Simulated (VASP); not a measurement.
# ZrPbO3 (P4/mmm) in VASP: a series of runs

ZrPbO3 is run at these levels: r2SCAN; tasks: single point.

Program: VASP 6.6.1. These are calculated values, not measurements. Logs are shortened: lines on timing, memory, paths and dates and some standing lists are left out, and cuts for length are marked.

## (1) The cell of the first run

The structure is tetragonal, space group P4/mmm (No. 123). Conventional cell: a = 4.035 Å, b = 4.035 Å, c = 4.097 Å, α = 90.00°, β = 90.00°, γ = 90.00°. Within 2.7 Å of Zr (site symmetry 4/mmm) lie 6 O at 2.02 to 2.05 Å. Within 3.8 Å of Pb (site symmetry 4/mmm) lie 12 O at 2.85 to 2.88 Å and 8 Zr at 3.51 Å. O (site symmetry mmm) has 2 Zr at 2.02 Å within 2.7 Å. Within 2.7 Å of O (site symmetry 4/mmm) lie 2 Zr at 2.05 Å.

## (2) Single point, r2SCAN (strain -0.030 along x and y, -0.015 along z)

POSCAR reads:

```
ZrPbO3
1.0
    4.0347637711      0.0000000000      0.0000000000
    0.0000000000      4.0347637711      0.0000000000
    0.0000000000      0.0000000000      4.0971570253
Zr Pb O
1 1 3
Direct
    0.0000000000      0.0000000000      0.0000000000
    0.5000000000      0.5000000000      0.5000000000
    0.5000000000      0.0000000000      0.0000000000
    0.0000000000      0.0000000000      0.5000000000
    0.0000000000      0.5000000000      0.0000000000
```

INCAR.step1 reads:

```
PREC = Accurate
ENCUT = 520
ISMEAR = 0
SIGMA = 0.05
LREAL = F
LASPH = T
NELM = 80
NBANDS = 30
GGA = PE
ALGO = Normal
EDIFF = 1E-4
LWAVE = T
LCHARG = F
```

INCAR.step2 reads:

```
PREC = Accurate
ENCUT = 520
EDIFF = 1E-7
ISMEAR = 0
SIGMA = 0.05
LREAL = F
LASPH = T
NELM = 80
ALGO = Normal
ISIF = 2
LWAVE = F
LCHARG = T
METAGGA = R2SCAN
LMIXTAU = T
LELF = T
LVHAR = T
NBANDS = 30
ISTART = 1
```

KPOINTS reads:

```
Automatic mesh
0
Gamma
  6 6 6
```

Potentials or basis: VASP PAW PBE potentials, release 64 (Zr_sv, Pb_d, O).

The run is started by

```sh
> cat potpaw_PBE.64/Zr_sv/POTCAR potpaw_PBE.64/Pb_d/POTCAR potpaw_PBE.64/O/POTCAR > POTCAR
> cp INCAR.step1 INCAR
> mpirun -np 1 vasp_std > vasp.out
> cp INCAR.step2 INCAR
> mpirun -np 1 vasp_std > vasp.out
```

OUTCAR:

```text
PREC = Accurate
   ENCUT = 520
   EDIFF = 1E-7
   ISMEAR = 0
   LREAL = F
   LASPH = T
   NELM = 80
   ISIF = 2
   METAGGA = R2SCAN
   ISTART = 1

 ion  position               nearest neighbor table
   1  0.000  0.000  0.000-   3 2.02   5 2.02   5 2.02   3 2.02   4 2.05   4 2.05   2 3.51   2 3.51
                             2 3.51   2 3.51   2 3.51   2 3.51   2 3.51   2 3.51
   2  0.500  0.500  0.500-   4 2.85   4 2.85   4 2.85   4 2.85   5 2.88   3 2.88   3 2.88   3 2.88
                             5 2.88   5 2.88   5 2.88   3 2.88   1 3.51   1 3.51   1 3.51   1 3.51
   3  0.500  0.000  0.000-   1 2.02   1 2.02   2 2.88   2 2.88   2 2.88   2 2.88
   4  0.000  0.000  0.500-   1 2.05   1 2.05   2 2.85   2 2.85   2 2.85   2 2.85
   5  0.000  0.500  0.000-   1 2.02   1 2.02   2 2.88   2 2.88   2 2.88   2 2.88

  LATTYP: Found a simple tetragonal cell.
 ALAT       =     4.0347637711
 C/A-ratio  =     1.0154639175

  Lattice vectors:

 A1 = (   4.0347637711,   0.0000000000,   0.0000000000)
 A2 = (   0.0000000000,   4.0347637711,   0.0000000000)
 A3 = (   0.0000000000,   0.0000000000,   4.0971570253)

Analysis of symmetry for initial positions (statically):
=====================================================================
 Subroutine PRICEL returns:
 Original cell was already a primitive cell.

 Routine SETGRP: Setting up the symmetry group for a
 simple tetragonal supercell.

 Subroutine GETGRP returns: Found 16 space group operations
 (whereof 16 operations were pure point group operations)
 out of a pool of 16 trial point group operations.

The static configuration has the point symmetry D_4h.

Analysis of symmetry for dynamics (positions and initial velocities):
=====================================================================
 Subroutine PRICEL returns:
 Original cell was already a primitive cell.

 Routine SETGRP: Setting up the symmetry group for a
 simple tetragonal supercell.

 Subroutine GETGRP returns: Found 16 space group operations
 (whereof 16 operations were pure point group operations)
 out of a pool of 16 trial point group operations.

The dynamic configuration has the point symmetry D_4h.

 Subroutine INISYM returns: Found 16 space group operations
 (whereof 16 operations are pure point group operations),
 and found     1 'primitive' translations

----------------------------------------------------------------------------------------

                                     Primitive cell

[... 97 lines left out ...]
   LREAL  =      F    real-space projection
   EDIFFG = 0.1E-05   stopping-criterion for IOM
   NSW    =      0    number of steps for IOM
   IBRION =     -1    ionic relax: 0-MD 1-quasi-New 2-CG
   NFREE  =      0    steps in history (QN), initial steepest desc. (CG)
   ISIF   =      2    stress and relaxation
   ISYM   =      2    0-nonsym 1-usesym 2-fastsym
   POTIM  = 0.5000    time-step for ionic-motion
   TEBEG  =    0.0;   TEEND  =   0.0 temperature during run
   PSTRESS=    0.0 pullay stress
   NELECT =      44.0000    total number of electrons
   NUPDOWN=      -1.0000    fix difference up-down
   EMIN   =  10.00;   EMAX   =-10.00  energy-range for DOS
   EFERMI =   0.00;   METHOD = LEGACY
   ISMEAR =     0;   SIGMA  =   0.05  broadening in eV -4-tet -1-fermi 0-gaus
   EFERMI_NEDOS =   21; number of points for ismear=-14 and -15
   IALGO  =     38    algorithm
   IMIX   =      4    mixing-type and parameters
     AMIX     =   0.40;   BMIX     =  1.00
     AMIX_MAG =   1.60;   BMIX_MAG =  1.00
  volume/ion in A,a.u.               =      13.34        90.02
  Fermi-wavevector in a.u.,A,eV,Ry     =   1.425124  2.693095 27.633155  2.030980
  Thomas-Fermi vector in A             =   2.545542
   LORBIT       =      0    0 simple, 1 ext, 2 COOP (PROOUT), +10 PAW based schemes
   METAGGA = R2SCAN    functional components
   LHFCALC =     F    Hartree Fock is set to
   AEXX    =    0.0000 exact exchange contribution
   IVDW    =     0    specifies the selected vdW correction
   LEPSILON=     F    determine dielectric tensor
   LRPA    =     F    only Hartree local field effects (RPA)
 non-spin polarized calculation
 Gauss-broadening in eV      SIGMA  =   0.05
  energy-cutoff  :      520.00
  volume of cell :       66.70
 maximum number of plane-waves:      1816
   NGX = 15   NGY = 15   NGZ = 15

 number of electron      43.9999986 magnetization

 Free energy of the ion-electron system (eV)
  ---------------------------------------------------
  ext. energy  EPLUGINS =         0.00000000
  ---------------------------------------------------
  free energy    TOTEN  =      -110.09899429 eV

  energy without entropy =     -110.09899429  energy(sigma->0) =     -110.09899429

 E-fermi :   6.3509     XC(G=0): -12.0115

 val. band max:        6.0890708405   @ k =   0.5000   0.0000   0.0000
 cond. band min:       8.9470417078   @ k =   0.5000   0.0000   0.0000
 fundamental gap:      2.8579708674
 Fermi energy:         6.3508905777

 k-point     1 :       0.0000    0.0000    0.0000
  band No.  band energies     occupation
      1     -42.0764      2.00000
      2     -19.6698      2.00000
      3     -19.6698      2.00000
      4     -19.6328      2.00000
      5     -12.0997      2.00000
      6     -11.6759      2.00000
[... 781 lines left out ...]
     29      16.0902      0.00000
     30      19.3315      0.00000

 [... further k-points ...]

------------------------ aborting loop because EDIFF is reached ----------------------------------------

  FORCE on cell =-STRESS in cart. coord.  units (eV):
  Direction    XX          YY          ZZ          XY          YZ          ZX
  --------------------------------------------------------------------------------------
  -------------------------------------------------------------------------------------
  Total        7.2210122      7.2210122      5.1897545      0.0000000     -0.0000000      0.0000000
  in kB      173.4561998    173.4561998    124.6632831      0.0000000     -0.0000000      0.0000000
  external PRESSURE =     157.1918943 kB  Pullay stress =       0.0000000 kB

 VOLUME and BASIS-vectors are now :
 -----------------------------------------------------------------------------
  energy-cutoff  :      520.00
  volume of cell :       66.70
      direct lattice vectors                 reciprocal lattice vectors
     4.034763771  0.000000000  0.000000000     0.247845985  0.000000000  0.000000000
     0.000000000  4.034763771  0.000000000     0.000000000  0.247845985  0.000000000
     0.000000000  0.000000000  4.097157025     0.000000000  0.000000000  0.244071680

 POSITION                                       TOTAL-FORCE (eV/Angst)
 -----------------------------------------------------------------------------------
      0.00000      0.00000      0.00000         0.000000      0.000000      0.000000
      2.01738      2.01738      2.04858         0.000000      0.000000      0.000000
      2.01738      0.00000      0.00000         0.000000      0.000000      0.000000
      0.00000      0.00000      2.04858         0.000000      0.000000      0.000000
      0.00000      2.01738      0.00000         0.000000      0.000000      0.000000
 -----------------------------------------------------------------------------------
    total drift:                                0.000000     -0.000000      0.000000

  FREE ENERGIE OF THE ION-ELECTRON SYSTEM (eV)
  ---------------------------------------------------
  free  energy   TOTEN  =      -110.0989942867 eV

  energy  without entropy=     -110.0989942867  energy(sigma->0) =     -110.09899429
```

OUTCAR.step1:

```text
PREC = Accurate
   ENCUT = 520
   ISMEAR = 0
   LREAL = F
[... 1027 lines left out ...]
      2.01738      2.01738      2.04858         0.000000      0.000000      0.000000
      2.01738      0.00000      0.00000         0.000000      0.000000      0.000000
      0.00000      0.00000      2.04858         0.000000      0.000000      0.000000
      0.00000      2.01738      0.00000         0.000000      0.000000      0.000000
 -----------------------------------------------------------------------------------
    total drift:                                0.000000     -0.000000      0.000000

  FREE ENERGIE OF THE ION-ELECTRON SYSTEM (eV)
  ---------------------------------------------------
  free  energy   TOTEN  =       -38.8211650143 eV

  energy  without entropy=      -38.8211650143  energy(sigma->0) =      -38.82116501
```

Wall time 2.2 min (1 thread of Intel Xeon 6975P-C (Granite Rapids), shared host); peak memory 0.22 GiB.

What came out:

- Free energy: -110.0990 eV
- Pressure: 15.7 GPa
- Band gap on the k mesh: 2.86 eV

Caveat: the cell differs from its parent crystal (strain -0.030 along x and y, -0.015 along z); the cell stands under pressure; the PAW data sets were made with another functional, which shifts forces and pressure a little; spin-orbit coupling is left out, which moves the levels of the heavy elements.

## (3) Single point, r2SCAN (strain -0.030 along x and y, +0.000 along z)

Edit POSCAR of step 2 so:

```diff
@@ -4,3 +4,3 @@
     0.0000000000      4.0347637711      0.0000000000
-    0.0000000000      0.0000000000      4.0971570253
+    0.0000000000      0.0000000000      4.1595502795
 Zr Pb O
```

INCAR.step1 reads:

```
  PREC = Accurate
  ENCUT = 520
  ISMEAR = 0
  SIGMA = 0.05
  LREAL = False
  LASPH = True
  NELM = 80
  NBANDS = 30
  GGA = PE
  ALGO = Normal
  EDIFF = 1E-4
  LWAVE = True
  LCHARG = False
```

INCAR.step2 reads:

```
  PREC = Accurate
  ENCUT = 520
  EDIFF = 1E-7
  ISMEAR = 0
  SIGMA = 0.05
  LREAL = False
  LASPH = True
  NELM = 80
  ALGO = Normal
  ISIF = 2
  LWAVE = False
  LCHARG = False
  METAGGA = R2SCAN
  LMIXTAU = True
  NBANDS = 30
  ISTART = 1
```

KPOINTS is that of step 2.

Potentials or basis: VASP PAW PBE potentials, release 64 (Zr_sv, Pb_d, O).

The run is started by

```sh
> cat potpaw_PBE.64/Zr_sv/POTCAR potpaw_PBE.64/Pb_d/POTCAR potpaw_PBE.64/O/POTCAR > POTCAR
> cp INCAR.step1 INCAR
> mpirun -np 1 vasp_std > vasp.out
> cp INCAR.step2 INCAR
> mpirun -np 1 vasp_std > vasp.out
```

Run time: 2.3 min. Hardware: 1 thread of Intel Xeon 6975P-C (Granite Rapids), shared host; peak memory 0.23 GiB.

It converged, with:

```
Free energy            : -110.1602 eV
Pressure               : 12.5 GPa
Band gap on the k mesh : 2.79 eV
```

Stress tensor (GPa, compression positive):
```
15.45  0.00  0.00
 0.00 15.45  0.00
 0.00  0.00  6.53
```

Levels at points of the mesh, in eV from the valence-band top:
```
           k point  band 20  band 21  band 22  band 23  band 24  band 25
(0.00, 0.00, 0.00)    -0.63    -0.47    -0.47     4.22     4.22     4.30
(0.50, 0.00, 0.00)    -0.68    -0.53     0.00     2.79     4.27     5.66
(0.50, 0.50, 0.00)    -1.87    -1.00    -0.14     4.71     5.15     5.15
(0.00, 0.00, 0.50)    -0.53    -0.53    -0.15     2.98     4.33     5.68
(0.50, 0.00, 0.50)    -1.56    -0.77    -0.21     4.89     4.99     5.05
(0.50, 0.50, 0.50)    -0.27    -0.27    -0.17     6.37     6.37     6.39
```

Caveat: the cell differs from its parent crystal (strain -0.030 along x and y, +0.000 along z); the cell stands under pressure; the PAW data sets were made with another functional, which shifts forces and pressure a little; spin-orbit coupling is left out, which moves the levels of the heavy elements. A k mesh can miss the band edges.

## (4) Single point, r2SCAN (strain -0.015 along x and y, -0.030 along z)

Edit POSCAR of step 3 so:

```diff
@@ -2,5 +2,5 @@
 1.0
-    4.0347637711      0.0000000000      0.0000000000
-    0.0000000000      4.0347637711      0.0000000000
-    0.0000000000      0.0000000000      4.1595502795
+    4.0971570253      0.0000000000      0.0000000000
+    0.0000000000      4.0971570253      0.0000000000
+    0.0000000000      0.0000000000      4.0347637711
 Zr Pb O
```

INCAR.step1 reads:

```
ALGO = Normal
EDIFF = 1E-4
ENCUT = 520
GGA = PE
ISMEAR = 0
LASPH = T
LCHARG = F
LREAL = F
LWAVE = T
NBANDS = 30
NELM = 100
PREC = Accurate
SIGMA = 0.05
```

INCAR.step2 reads:

```
ALGO = Normal
EDIFF = 1E-6
ENCUT = 520
ISIF = 2
ISMEAR = 0
ISTART = 1
LASPH = T
LCHARG = F
LMIXTAU = T
LREAL = F
LWAVE = F
METAGGA = R2SCAN
NBANDS = 30
NELM = 100
PREC = Accurate
SIGMA = 0.05
```

KPOINTS reads:

```
k-points
0
Gamma
  6 6 6
```

The run is started by

```sh
> cat potpaw_PBE.64/Zr_sv/POTCAR potpaw_PBE.64/Pb_d/POTCAR potpaw_PBE.64/O/POTCAR > POTCAR
> cp INCAR.step1 INCAR
> mpirun -np 1 vasp_std > vasp.out
> cp INCAR.step2 INCAR
> mpirun -np 1 vasp_std > vasp.out
```

Run time: 2 min. Hardware: 1 thread of Intel Xeon 6975P-C (Granite Rapids), shared host; peak memory 0.22 GiB.

Results (log left out):

```
Free energy            : -110.1899 eV
Pressure               : 12.2 GPa
Band gap on the k mesh : 2.80 eV
```

Stress tensor (GPa, compression positive):
```
10.62  0.00  0.00
 0.00 10.62  0.00
 0.00  0.00 15.41
```

Levels at points of the mesh, in eV from the valence-band top:
```
           k point  band 18  band 19  band 20  band 21  band 22  band 23  band 24  band 25  band 26  band 27
(0.00, 0.00, 0.00)    -1.33    -1.29    -0.55    -0.55    -0.47     4.22     4.27     4.27     7.22     7.22
(0.50, 0.00, 0.00)    -1.70    -1.56    -0.61    -0.52    -0.07     2.90     4.31     5.69     5.77     7.40
(0.50, 0.50, 0.00)    -2.32    -2.32    -1.53    -0.76    -0.21     4.99     4.99     5.00     6.59     6.59
(0.00, 0.00, 0.50)    -1.77    -1.55    -0.61    -0.61     0.00     2.80     4.28     5.74     5.74     7.47
(0.50, 0.00, 0.50)    -2.47    -2.35    -1.70    -0.89    -0.17     4.85     5.02     5.12     6.58     6.79
(0.50, 0.50, 0.50)    -4.30    -3.73    -0.24    -0.21    -0.21     6.36     6.39     6.39     8.04     8.19
```

Caveat: the cell differs from its parent crystal (strain -0.015 along x and y, -0.030 along z); the cell stands under pressure; the PAW data sets were made with another functional, which shifts forces and pressure a little; spin-orbit coupling is left out, which moves the levels of the heavy elements.

## (5) The runs side by side

| cell | gap on the mesh (eV) | pressure (GPa) |
| --- | --- | --- |
| a = 4.035, b = 4.035, c = 4.097 Å, 5 atoms | 2.86 | 15.7 |
| a = 4.035, b = 4.035, c = 4.160 Å, 5 atoms | 2.79 | 12.5 |
| a = 4.097, b = 4.097, c = 4.035 Å, 5 atoms | 2.80 | 12.2 |

Alike in all rows: task single point; level r2SCAN; potentials or basis VASP PAW PBE potentials, release 64 (Zr_sv, Pb_d, O); no spin polarisation; k mesh 6 × 6 × 6; cutoff (eV) 520; smearing gaussian 0.05 eV.

Caveats: the cell stands under pressure; the PAW data sets were made with another functional, which shifts forces and pressure a little; spin-orbit coupling is left out, which moves the levels of the heavy elements.

Absolute energies hang on the potentials; compare differences alone.
